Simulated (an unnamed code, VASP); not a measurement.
# Mg2Te3O8 (C2/c) in two plane-wave programs, part 2 of 2

One calculation is typed for both programs; each brings its own data sets. How far apart do they land? The structure shown is the end of the unnamed-code relaxation below.

VASP 6.6.1 and the unnamed code.

So far: Starting point; the unnamed code: relaxation, PBE.

## 3. VASP: single point, PBE

Level of this step: PBE; plane waves and PAW (Mg, Te, O) (VASP).

The same cell, functional, mesh and smearing now go to VASP, with its own data sets.

Lines of VASP's logs that name or quote its potential files are left out.

File INCAR:

```
SYSTEM = Mg2Te3O8
PREC = Accurate
ENCUT = 600
EDIFF = 1E-06
NELM = 120
ISMEAR = -1
SIGMA = 0.01
LREAL = .FALSE.
ALGO = Normal
GGA = PE
NBANDS = 88
LORBIT = 11
LWAVE = .FALSE.
LCHARG = .FALSE.
ISIF = 2
LASPH = .TRUE.
GGA_COMPAT = .FALSE.
EFERMI = MIDGAP
KPAR = 4
```

File POSCAR:

```
Mg2Te3O8
1.0
    6.4204231548     -2.6648068351     -0.0099141151
    6.4204231548      2.6648068351     -0.0099141151
   -1.7489574674      0.0000000000     11.6500258442
Mg Te O
4 6 16
Direct
    0.4207872006      0.0439720998      0.3520869396
    0.9560279002      0.5792127994      0.1479130604
    0.5792127994      0.9560279002      0.6479130604
    0.0439720998      0.4207872006      0.8520869396
    0.8468251226      0.1531748774      0.2500000000
    0.1531748774      0.8468251226      0.7500000000
    0.0450869828      0.6785435412      0.4428468612
    0.3214564588      0.9549130172      0.0571531388
    0.9549130172      0.3214564588      0.5571531388
    0.6785435412      0.0450869828      0.9428468612
    0.7420254653      0.7298018408      0.4727116893
    0.2701981592      0.2579745347      0.0272883107
    0.2579745347      0.2701981592      0.5272883107
    0.7298018408      0.7420254653      0.9727116893
    0.7501453604      0.0199437599      0.3634807965
    0.9800562401      0.2498546396      0.1365192035
    0.2498546396      0.9800562401      0.6365192035
    0.0199437599      0.7501453604      0.8634807965
    0.9878249236      0.8514640272      0.1462472082
    0.1485359728      0.0121750764      0.3537527918
    0.0121750764      0.1485359728      0.8537527918
    0.8514640272      0.9878249236      0.6462472082
    0.1522279917      0.4468437853      0.3075742183
    0.5531562147      0.8477720083      0.1924257817
    0.8477720083      0.5531562147      0.6924257817
    0.4468437853      0.1522279917      0.8075742183
```

File KPOINTS:

```
Automatic mesh
0
Gamma
6 6 3
0 0 0
```

Potentials, in the order of the species: Mg, Te and O (PBE family, release 64).

Started as:

```sh
> mpirun -np 4 vasp_std
```

Numbers of over 12 decimals in the logs are rounded to 6 here.

Log:

```text
[banner, memory and clock lines left out]
running    4 mpi-ranks, on    1 nodes
 distrk:  each k-point on    1 cores,    4 groups
 distr:  one band on    1 cores,    1 groups

 POSCAR found type information on POSCAR MgTeO
 POSCAR found :  3 types and      26 ions
|                                                                             |
|               ----> ADVICE to this user running VASP <----                  |
|                                                                             |
|     You have a (more or less) 'large supercell' and for larger cells it     |
|     might be more efficient to use real-space projection operators.         |
|     Therefore, try LREAL= Auto in the INCAR file.                           |
|     Mind: For very accurate calculation, you might also keep the            |
|     reciprocal projection scheme (i.e. LREAL=.FALSE.).                      |
|                                                                             |

 LDA part: xc-table for (Slater+PW92), standard interpolation
 POSCAR, INCAR and KPOINTS ok, starting setup
 FFT: planning ... GRIDC
 FFT: planning ... GRID_SOFT
 FFT: planning ... GRID
 WAVECAR not read
 entering main loop
       N       E                     dE             d eps       ncg     rms          rms(c)
DAV:   1     0.103657610720E+04    0.10366E+04   -0.73020E+04  5984   0.160E+03
DAV:   2    -0.722478007121E+02   -0.11088E+04   -0.10741E+04  7512   0.320E+02
DAV:   3    -0.176607193523E+03   -0.10436E+03   -0.10307E+03  6816   0.106E+02
DAV:   4    -0.179005493870E+03   -0.23983E+01   -0.23778E+01  7128   0.160E+01
DAV:   5    -0.179060162814E+03   -0.54669E-01   -0.54581E-01  7040   0.240E+00    0.626E+01
DAV:   6    -0.146692870164E+03    0.32367E+02   -0.14323E+02  6488   0.427E+01    0.319E+01
DAV:   7    -0.146887106713E+03   -0.19424E+00   -0.13765E+01  6656   0.119E+01    0.200E+01
DAV:   8    -0.146770403824E+03    0.11670E+00   -0.78071E-01  7152   0.347E+00    0.942E+00
DAV:   9    -0.146740147836E+03    0.30256E-01   -0.24934E-01  7112   0.200E+00    0.195E+00
DAV:  10    -0.146737440871E+03    0.27070E-02   -0.36889E-02  6560   0.787E-01    0.207E+00
DAV:  11    -0.146738191669E+03   -0.75080E-03   -0.12162E-02  6504   0.438E-01    0.712E-01
DAV:  12    -0.146738151624E+03    0.40045E-04   -0.12999E-03  7640   0.190E-01    0.390E-01
DAV:  13    -0.146738419953E+03   -0.26833E-03   -0.10628E-03  6152   0.108E-01    0.253E-01
DAV:  14    -0.146738549747E+03   -0.12979E-03   -0.37944E-04  7048   0.920E-02    0.273E-01
DAV:  15    -0.146738558803E+03   -0.90557E-05   -0.60286E-05  6952   0.317E-02    0.167E-01
DAV:  16    -0.146738559801E+03   -0.99791E-06   -0.13948E-05  6920   0.165E-02    0.126E-01
DAV:  17    -0.146738565307E+03   -0.55058E-05   -0.67837E-06  6424   0.102E-02    0.666E-02
DAV:  18    -0.146738567495E+03   -0.21880E-05   -0.22834E-06  5184   0.671E-03    0.299E-02
DAV:  19    -0.146738568022E+03   -0.52702E-06   -0.93780E-07  3088   0.335E-03
   1 F= -.14673857E+03 E0= -.14673857E+03  d E =0.000000E+00
```

Parts of OUTCAR (step 3):

```text
ion  position               nearest neighbor table
   1  0.421  0.044  0.352-  20 2.06  24 2.06  23 2.09  15 2.16  11 2.21  13 2.29   7 3.21   7 3.26
                             9 3.48   8 3.50   3 3.51   5 3.55
   2  0.956  0.579  0.148-  19 2.06  23 2.06  24 2.09  16 2.16  12 2.21  14 2.29   8 3.21   8 3.26
                            10 3.48   7 3.50   4 3.51   5 3.55
   3  0.579  0.956  0.648-  22 2.06  26 2.06  25 2.09  17 2.16  13 2.21  11 2.29   9 3.21   9 3.26
                             7 3.48  10 3.50   1 3.51   6 3.55
   4  0.044  0.421  0.852-  21 2.06  25 2.06  26 2.09  18 2.16  14 2.21  12 2.29  10 3.21  10 3.26
                             8 3.48   9 3.50   2 3.51   6 3.55
   5  0.847  0.153  0.250-  19 1.89  20 1.89  15 2.14  16 2.14   1 3.55   2 3.55   8 3.57   7 3.57

  LATTYP: Found a base centered monoclinic cell.
 ALAT       =    12.8408616185
 B/A-ratio  =     0.4150510946
 C/A-ratio  =     0.9174287248
 COS(beta)  =    -0.1499879876

 Subroutine GETGRP returns: Found  4 space group operations
 (whereof  2 operations were pure point group operations)

The static configuration has the point symmetry S_2 .
 The point group associated with its full space group is C_2h.

 Found     34 irreducible k-points:

   k-points           NKPTS =     34   k-points in BZ     NKDIM =     34   number of bands    NBANDS=     88

   dimension x,y,z NGX =    56 NGY =   56 NGZ =   96
   dimension x,y,z NGXF=   112 NGYF=  112 NGZF=  192

   ENCUT  =  600.0 eV  44.10 Ry    6.64 a.u.  13.88 13.88 23.53*2*pi/ulx,y,z

   NELECT =     140.0000    total number of electrons

 k-points in reciprocal lattice and weights: Automatic mesh
   0.00000000  0.00000000  0.00000000       0.009
   0.16666667 -0.00000000 -0.00000000       0.037
   0.33333333  0.00000000  0.00000000       0.037
   0.50000000  0.00000000  0.00000000       0.019
   0.16666667  0.16666667  0.00000000       0.019
   0.33333333  0.16666667  0.00000000       0.037
   0.50000000  0.16666667  0.00000000       0.037
  -0.33333333  0.16666667  0.00000000       0.037
  -0.16666667  0.16666667  0.00000000       0.019
[...]
-0.16666667 -0.33333333  0.33333333       0.037
  -0.16666667 -0.16666667  0.33333333       0.019

 average (electrostatic) potential at core
       1 -35.8048       2 -35.8048       3 -35.8048       4 -35.8048       5 -91.8315
       6 -91.8315       7 -91.9742       8 -91.9742       9 -91.9742      10 -91.9742
      11 -71.1589      12 -71.1589      13 -71.1589      14 -71.1589      15 -71.1304
      16 -71.1304      17 -71.1304      18 -71.1304      19 -70.6746      20 -70.6746
      21 -70.6746      22 -70.6746      23 -70.6715      24 -70.6715      25 -70.6715
      26 -70.6715

 E-fermi :   4.7281

 k-point     1 :       0.0000    0.0000    0.0000
  band No.  band energies     occupation
    ...
     66       2.3928      2.00000
     67       2.6134      2.00000
     68       2.6379      2.00000
     69       2.7468      2.00000
     70       2.9142      2.00000
     71       6.8876      0.00000
     72       7.0538      0.00000
     73       7.0662      0.00000
     74       7.0739      0.00000
     75       7.1543      0.00000
    ...

 k-point     2 :       0.1667   -0.0000   -0.0000
  band No.  band energies     occupation
    ...
     66       2.4372      2.00000
     67       2.5895      2.00000
     68       2.6611      2.00000
     69       2.7633      2.00000
     70       2.8683      2.00000
     71       6.8737      0.00000
     72       6.9696      0.00000
     73       7.0454      0.00000
     74       7.1734      0.00000
     75       7.3269      0.00000
    ...

 k-point     3 :       0.3333    0.0000    0.0000
  band No.  band energies     occupation
    ...
     66       2.4664      2.00000
     67       2.5278      2.00000
     68       2.6551      2.00000
     69       2.7676      2.00000
     70       2.8181      2.00000
     71       6.6774      0.00000
     72       7.1447      0.00000
     73       7.1598      0.00000
     74       7.2089      0.00000
     75       7.3639      0.00000
    ...

  Total       -1.0610541     -0.9138379     -0.8662990      0.0000000      0.0000000      0.4006063
  in kB       -4.2654271     -3.6736194     -3.4825133      0.0000000      0.0000000      1.6104333
  external PRESSURE =      -3.8071866 kB  Pullay stress =       0.0000000 kB

  energy-cutoff  :      600.00
  volume of cell :      398.55
      direct lattice vectors                 reciprocal lattice vectors
     6.420423155 -2.664806835 -0.009914115     0.077894544 -0.187630861  0.011693901
     6.420423155  2.664806835 -0.009914115     0.077894544  0.187630861  0.011693901
    -1.748957467  0.000000000 11.650025844     0.000132576  0.000000000  0.085856622

 POSITION                                       TOTAL-FORCE (eV/Angst)
 -----------------------------------------------------------------------------------
      2.36817     -1.00414      4.09721         0.006734     -0.002975      0.002046
      9.59820     -1.00414      1.70797        -0.006734     -0.002975     -0.002046
      8.72372      1.00414      7.53298        -0.006734      0.002975     -0.002046
      1.49369      1.00414      9.92223         0.006734      0.002975      0.002046
      5.98318     -1.84844      2.90259         0.000000      0.095518     -0.000000
      5.10871      1.84844      8.72761         0.000000     -0.095518     -0.000000
      3.87149      1.68804      5.15200         0.039143     -0.002670      0.050036
      8.09487      1.68804      0.65318        -0.039143     -0.002670     -0.050036
      7.22039     -1.68804      6.47819        -0.039143      0.002670     -0.050036
      2.99702     -1.68804     10.97702         0.039143      0.002670      0.050036
      8.62300     -0.03257      5.49251        -0.013691      0.008155      0.003468
      3.34337     -0.03257      0.31267         0.013691      0.008155     -0.003468
      2.46889      0.03257      6.13769         0.013691     -0.008155     -0.003468
      7.74852      0.03257     11.31752        -0.013691     -0.008155      0.003468
      4.30859     -1.94585      4.22693        -0.006782     -0.014044     -0.017025
      7.65778     -1.94585      1.57826         0.006782     -0.014044      0.017025
      6.78330      1.94585      7.40327         0.006782      0.014044      0.017025
      3.43411      1.94585     10.05194        -0.006782      0.014044     -0.017025
     11.55323     -0.36338      1.68555        -0.035786     -0.040723     -0.026749
      0.41313     -0.36338      4.11964         0.035786     -0.040723      0.026749
     -0.46134      0.36338      9.94465         0.035786      0.040723      0.026749
     10.67875      0.36338      7.51056        -0.035786      0.040723     -0.026749
      3.30836      0.78509      3.57731        -0.028478     -0.011967     -0.039156
      8.65801      0.78509      2.22788         0.028478     -0.011967      0.039156
      7.78353     -0.78509      8.05289         0.028478      0.011967      0.039156
      2.43388     -0.78509      9.40232        -0.028478      0.011967     -0.039156
 -----------------------------------------------------------------------------------
    total drift:                                0.000000      0.000000     -0.000000

  FREE ENERGIE OF THE ION-ELECTRON SYSTEM (eV)
  ---------------------------------------------------
  free  energy   TOTEN  =      -146.7385680218 eV

  energy  without entropy=     -146.7385680218  energy(sigma->0) =     -146.73856802

 total charge
# of ion       s       p       d       tot
------------------------------------------
    1        0.127   0.142   0.060   0.329
    2        0.127   0.142   0.060   0.329
    3        0.127   0.142   0.060   0.329
    4        0.127   0.142   0.060   0.329
    5        1.411   1.546   0.257   3.214
    6        1.411   1.546   0.257   3.214
    7        1.428   1.527   0.245   3.200
    8        1.428   1.527   0.245   3.200
    9        1.428   1.527   0.245   3.200
   10        1.428   1.527   0.245   3.200
   11        1.572   3.455   0.000   5.027
   12        1.572   3.455   0.000   5.027
   13        1.572   3.455   0.000   5.027
   14        1.572   3.455   0.000   5.027
   15        1.575   3.460   0.000   5.035
   16        1.575   3.460   0.000   5.035
   17        1.575   3.460   0.000   5.035
   18        1.575   3.460   0.000   5.035
   19        1.572   3.448   0.000   5.020
   20        1.572   3.448   0.000   5.020
   21        1.572   3.448   0.000   5.020
   22        1.572   3.448   0.000   5.020
   23        1.565   3.494   0.000   5.060
   24        1.565   3.494   0.000   5.060
   25        1.565   3.494   0.000   5.060
   26        1.565   3.494   0.000   5.060
--------------------------------------------------
tot         34.182  65.195   1.734 101.111

[... 3 further parts left out ...]
```

The run ends at a pressure of -0.38 GPa, with forces up to 0.096 eV/Å.

## 4. Differences

Known differences besides the potentials themselves: the data sets hold 232 valence electrons in the unnamed code (on its default PAW (the set named soft_2) files) and 140 in VASP; the cutoff is 420 eV in the unnamed code and 600 eV in VASP; the unnamed code's pressure holds a Pulay correction, VASP's none. Total energies have different zeros and are not compared.

The two programs side by side:

```
              quantity  unnamed  VASP  difference
        pressure (GPa)    0.02  -0.38       +0.40
gap on the k mesh (eV)   3.555  3.538      +0.017
```

Forces on 7 of the 26 atoms, those with the largest forces and the largest differences (eV/Å; atoms numbered as in POSCAR):

```
atom        unnamed x, y, z            VASP x, y, z
 Te5   0.000, -0.003, 0.000     0.000, 0.096, 0.000
 Te6    0.000, 0.003, 0.000    0.000, -0.096, 0.000
 Te7   -0.001, 0.001, 0.001    0.039, -0.003, 0.050
 Te8   0.001, 0.001, -0.001  -0.039, -0.003, -0.050
 Te9  0.001, -0.001, -0.001   -0.039, 0.003, -0.050
Te10  -0.001, -0.001, 0.001     0.039, 0.003, 0.050
 O19    0.001, 0.002, 0.000  -0.036, -0.041, -0.027
```

The forces differ by 29 meV/Å r.m.s., where the r.m.s. force is 0.001 eV/Å in the unnamed code and 0.028 eV/Å in VASP: the atoms lie near their places of rest in the unnamed code, so a percentage would say little (all taken over all components). A gap on the mesh is an upper bound, since the band edges may lie between its points.

## 5. Results

```
r.m.s. force difference (single point, PBE) : 29 meV/Å
```

The r.m.s. force difference is 29 meV/Å (single point, PBE), beyond the 12 meV/Å picked in this series as the mark of a large difference. The data sets hold unlike numbers of valence electrons (232 in the unnamed code and 140 in VASP), so part of the differences may come from the potentials. What causes the difference of the single point, PBE pair stays open here. How closely two codes agree says nothing of how well the functional describes the real material.

[Lines on the potential files, build, host, timing and source positions are cut from VASP's logs without a mark.]

[Logs are printed without paths, hosts, clocks, repeated set-up lines and the standing remarks that a program may print on its own settings, such as how far it seeks lower states.]

[Hosts, paths, dates, database ids (printed as entryN), source tags and the programs' standing remarks are cut or masked in the printed files.]

[VASP runs that did not converge can be left out without a line of their own.]
